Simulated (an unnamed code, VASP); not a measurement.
## Cross-check of Li2Se between VASP and the unnamed code

Aim: how closely do two programs agree when they are given the same cell, functional and k mesh? The cell is taken from a series of VASP runs on this material, whose earlier steps may have relaxed, scaled or displaced it; both programs get it as it stands.

Main program and level: unnamed code; plane waves, with VASP 6.6.1 beside it; relaxation of cell and atoms at r2SCAN with rVV10.

## Step 1: The structure

The structure is cubic, space group Fm-3m (No. 225). The conventional cell has a = 5.948 Å, b = 5.948 Å, c = 5.948 Å, α = 90.00°, β = 90.00°, γ = 90.00°. Nearest to Se lie 8 Li at 2.58 Å. Nearest to Li lie 4 Se at 2.58 Å. Farther neighbours and most contacts between anions are not listed.

Coordinates:

```cif
data_structure
_symmetry_space_group_name_H-M 'P 1'
_symmetry_Int_Tables_number 1
_cell_length_a 4.2059
_cell_length_b 4.2059
_cell_length_c 4.2059
_cell_angle_alpha 60.000
_cell_angle_beta 60.000
_cell_angle_gamma 60.000
_cell_volume 52.61
loop_
_atom_site_label
_atom_site_type_symbol
_atom_site_fract_x
_atom_site_fract_y
_atom_site_fract_z
_atom_site_occupancy
Se1 Se 0.00000 0.00000 0.00000 1
Li2 Li 0.75000 0.75000 0.75000 1
Li3 Li 0.25000 0.25000 0.25000 1
```

## Step 2: unnamed code: relaxation of cell and atoms, r2SCAN with rVV10

The unnamed code runs on its default PAW (the set named soft_2) files.

The relaxed volume is the usual yardstick between codes: its relative difference is about their pressure difference at one cell divided by the bulk modulus.

input.yaml

```yaml
crystal:
  lattice:
    - [0.0, 2.9740201932, 2.9740201932]
    - [2.9740201932, 0.0, 2.9740201932]
    - [2.9740201932, 2.9740201932, 0.0]
  atoms:
    - { symbol: Se, position: [0.0, 0.0, 0.0] }
    - { symbol: Li, position: [0.75, 0.75, 0.75] }
    - { symbol: Li, position: [0.25, 0.25, 0.25] }
hamiltonian:
  xc: r2scan
  pseudopotentials: { kind: paw }
  dispersion: rvv10
kpoints:
  mp_grid: { grid: [6, 6, 6] }
scf:
  occupations: { method: gaussian, width: 0.03 }
relax:
  f_tol: 0.01
  max_steps: 60
  cell: { stress_tol: 0.05 }
output:
  forces: true
  stress: true
```

Run with:

```console
> dft run input.yaml --threads 4 --pin off --max-ram 9216MiB --backend cpu --events-out ev --progress --plain --runs-dir out
```

Numbers of over 12 decimals in the logs are rounded to 6 here.

The program printed:

```text
Engine: dft, aarch64-unknown-linux-gnu
Pseudopotentials: kind: paw
Pseudopotential: Se, paw, valence charge 16, recommended cutoff 500 eV (meta_gga), Se.paw
Pseudopotential: Li, paw, valence charge 3, recommended cutoff 500 eV (meta_gga), Li.paw
Functional definition: r2SCAN+rVV10
  parameter k0 = 0.174
  parameter k1 = 0.065
  parameter a1 = 4.9479
  exchange = r2scan_x(k0 = k0, k1 = k1, a1 = a1)
  correlation = r2scan_c + rvv10(11.95, 0.0093)
Crystal: 3 atoms, lattice volume = 52.609 Å³
Basis set: ecut = 500 eV, 1363 PW (Γ), exchange–correlation on 144×144×144 points (64 copies of the dense FFT grid, shifted against one another)
Bands: 15, of which v1, the nominal top of the filled ones, is band 11 counted from 1 (10 counted from 0)
Symmetry: 48 space group operations
Space group: Fm-3m (ITA 225), of the structure as read, at distance tolerance 3.7e-5 Å
k-points: 16 of 216
Non-local potential: Se, projectors of the file, l = 0: 2, l = 1: 2, l = 2: 3, l = 3: 1
Non-local potential: Li, projectors of the file, l = 0: 3, l = 1: 2, l = 2: 1
PAW form: soft (Blöchl's): semilocal exchange-correlation on the pseudo side does not see the compensation charge
rVV10 density: all electrons in the spheres
PAW frozen core: Se, regenerated for the run's functional (the file was generated under x = pbe(κ = 0.804, μ = 0.219515), c = pbe(β = 0.066725))
PAW one-centre angular grid: Se, 590 points (default); XC on 160 Gauss nodes
PAW one-centre angular grid: Li, 302 points (default); XC on 327 of its mesh's 2665 points in the sphere
Initial density: superposition of atomic densities (neutral atoms: chi_scale 0, normalization atom), corrected by the library's trained network
Initial wavefunctions: pseudopotential atomic-orbital guess
Functional: x = r2scan, c = r2scan + rvv10(b = 11.95, C = 0.0093); τ floored in thin density (d = 2e-4 eV/Å³)
SCF iter   1: F=—  HF=-5891.103057 eV  |F-HF|=—  |Δ(HF+E_count)|=         —  Δρ=3.16e-3  dr2=6.70e-3  dr2_τ=7.43e-3  ethr=1.77e-3  ⟨swp⟩=5.9  Hψ=1151  notcnv=0
preconditioner: auto → none  [insulator: Δε(μ)=3.418 eV  Ē_g=11.347 eV  σ=0.030 eV  W_gap=1.00  n_scr=14 (ndim 8)  ℏωp=14.5 eV  f_vac=0.045  D(μ)=0.00/eV (n_scr^D=0)  ε∞_Penn≈2.6]
SCF iter   2: F=—  HF=-5891.164056 eV  |F-HF|=—  |Δ(HF+E_count)|=   6.10e-2  Δρ=1.48e-3  dr2=6.91e-4  dr2_τ=9.24e-5  ethr=3.05e-5  ⟨swp⟩=2.8  Hψ=639  notcnv=0
SCF iter   3: F=—  HF=-5891.164747 eV  |F-HF|=—  |Δ(HF+E_count)|=   6.91e-4  Δρ=6.24e-4  dr2=1.44e-4  dr2_τ=8.77e-6  ethr=3.14e-6  ⟨swp⟩=3.0  Hψ=480  notcnv=0
SCF iter   4: F=—  HF=-5891.164864 eV  |F-HF|=—  |Δ(HF+E_count)|=   1.17e-4  Δρ=5.49e-5  dr2=1.88e-6  dr2_τ=7.68e-8  ethr=6.54e-7  ⟨swp⟩=2.0  Hψ=295  notcnv=0
SCF iter   5: F=—  HF=-5891.164865 eV  |F-HF|=—  |Δ(HF+E_count)|=   1.04e-6  Δρ=1.03e-5  dr2=6.41e-8  dr2_τ=3.88e-9  ethr=8.53e-9  ⟨swp⟩=2.3  Hψ=335  notcnv=0
SCF iter   6: F=-5891.164866 eV  HF=-5891.164866 eV  |F-HF|=5.49e-9  |Δ(HF+E_count)|=   3.67e-8  Δρ=3.46e-6  dr2=3.44e-9  dr2_τ=2.27e-10  ethr=2.91e-10  ⟨swp⟩=2.0  Hψ=859  notcnv=0
SCF 1 converged in 6 iterations: F = -5891.164866 eV  dr2 = 3.44e-9
  greatest PAW one-centre occupation: 1.000 electrons in one spin orbital (limit 2), on the Se atom at site 0 (counted from 0), in its partial waves of l = 2
relax step   1: F+E_penalty+E_count = -5891.16486552 eV  Δ(F+E_penalty+E_count) = +0.000e0 eV  max|allowed force component| = 1.388e-17 eV/Å  Δτ_max = 0.0000 Å  P = +0.263 GPa  Ω = 52.609 Å³  (6 SCF iters, dr2 threshold 1.00e-7 eV, accepted)
[...]
relax step   2: F+E_penalty+E_count = -5891.16516133 eV  Δ(F+E_penalty+E_count) = -2.958e-4 eV  max|allowed force component| = 6.014e-17 eV/Å  Δτ_max = 0.0000 Å  P = +0.029 GPa  Ω = 52.945 Å³  energy of the carried Pulay correction = -9.583e-6 eV  (4 SCF iters, dr2 threshold 1.74e-7 eV, accepted)
[...]
relax step   3: F+E_penalty+E_count = -5891.16517147 eV  Δ(F+E_penalty+E_count) = -1.013e-5 eV  max|allowed force component| = 4.009e-17 eV/Å  Δτ_max = 0.0000 Å  P = +0.029 GPa  Ω = 52.945 Å³  stress off target by 2.93e-2 GPa  SCF on the basis re-selected at this cell (its energy is not comparable with the rows above)  (5 SCF iters)
basis re-selected at this cell: Δ(F+E_penalty+E_count) = -1.013e-5 eV, ΔP = -0.000 GPa vs the last step (what re-selecting the basis moved, of the pressure what is left beyond the Pulay correction that the steps carried, after the strain that the cell walked since its last selection, with what the two solves' SCF thresholds leave and, on support functions, any second-order correction that the steps lacked; it is no m [...]
SCF converged after 5 iterations
Free energy (F): -5891.165171 eV
Harris-Foulkes:  -5891.165171 eV  (|F-HF|=9.09e-13)
Internal energy: -5891.165171 eV  (E = F + TS)
E sigma→0 (E₀):  -5891.165171 eV
Fermi energy:    4.991440 eV
--- Per-component energies (eV) ---
  E_band       = -605.566276
  E_kinetic    = 165.003745
  E_local      = -3000.357404  (includes V_loc(G=0)·N_el)
  E_nonlocal   = -662.632018
  E_hartree    = 1423.469971
  E_xc         = -119.499934
  E_vxc        = -137.374252  (∫ρ·V_xc dr)
  E_paw        = -1968.296989  (= ΣΔE_a)
  E_vpaw       = 175.798374  (= ΣTr[D̂ρ^β])
  E_aug_tail   = -0.000398  (compensation charges beyond the density's cutoff)
  E_vtau       = 7.055741  (kinetic-family band-sum trace: ∫τ·v_τ [+ j·A + Jᵃ·Aᵃ] dr)
  E_ewald      = -1727.087373
  E_core_change = -1.764770  (= ΣΔE_core)
  E_smearing   = -0.000000  (= −TS)
  E_closure    = 0.000000  (closes the sum)
  Σ components = -5891.165171   (vs F -5891.165171, Δ=0.00e0)
--- Forces (eV/Å), atoms counted from 1 ---
  atom   1  Se    -0.00000000    -0.00000000     0.00000000
  atom   2  Li     0.00000000     0.00000000    -0.00000000
  atom   3  Li    -0.00000000    -0.00000000     0.00000000
  max |Σ_I F_I| component: 1.85e-17 eV/Å
--- Stress (GPa, compression-positive) ---
        0.029327      -0.000000      -0.000000
       -0.000000       0.029327      -0.000000
       -0.000000      -0.000000       0.029327
  P = ⅓ Tr σ = 0.0293 GPa (0.293 kbar)
--- Relaxed structure (2 steps of the walk, 2 accepted, 1 SCFs on fresh bases) ---
  F+E_penalty+E_count = -5891.16517147 eV   max|allowed force component| = 4.009e-17 eV/Å   (the final SCF, on the basis selected at the relaxed cell)
  cell:  # Å, volume = 52.9449 Å³
    - [0, 2.980332, 2.980332]
    - [2.980332, 0, 2.980332]
    - [2.980332, 2.980332, 0]
  atoms:
    - { symbol: Se, position: [0, 0, 0] }
    - { symbol: Li, position: [0.75, 0.75, 0.75] }
    - { symbol: Li, position: [0.25, 0.25, 0.25] }
```

Wall time 4.7 s (4 threads of Arm Neoverse V1, shared host); peak memory 0.54 GiB; 16 s of CPU time.

(Part 1 of 2 ends here.)

[Lines on the potential files, build, host, timing and source positions are cut from VASP's logs without a mark.]

[Logs are printed without paths, hosts, clocks, repeated set-up lines and the standing remarks that a program may print on its own settings, such as how far it seeks lower states.]

[Hosts, paths, dates, database ids (printed as entryN), source tags and the programs' standing remarks are cut or masked in the printed files.]
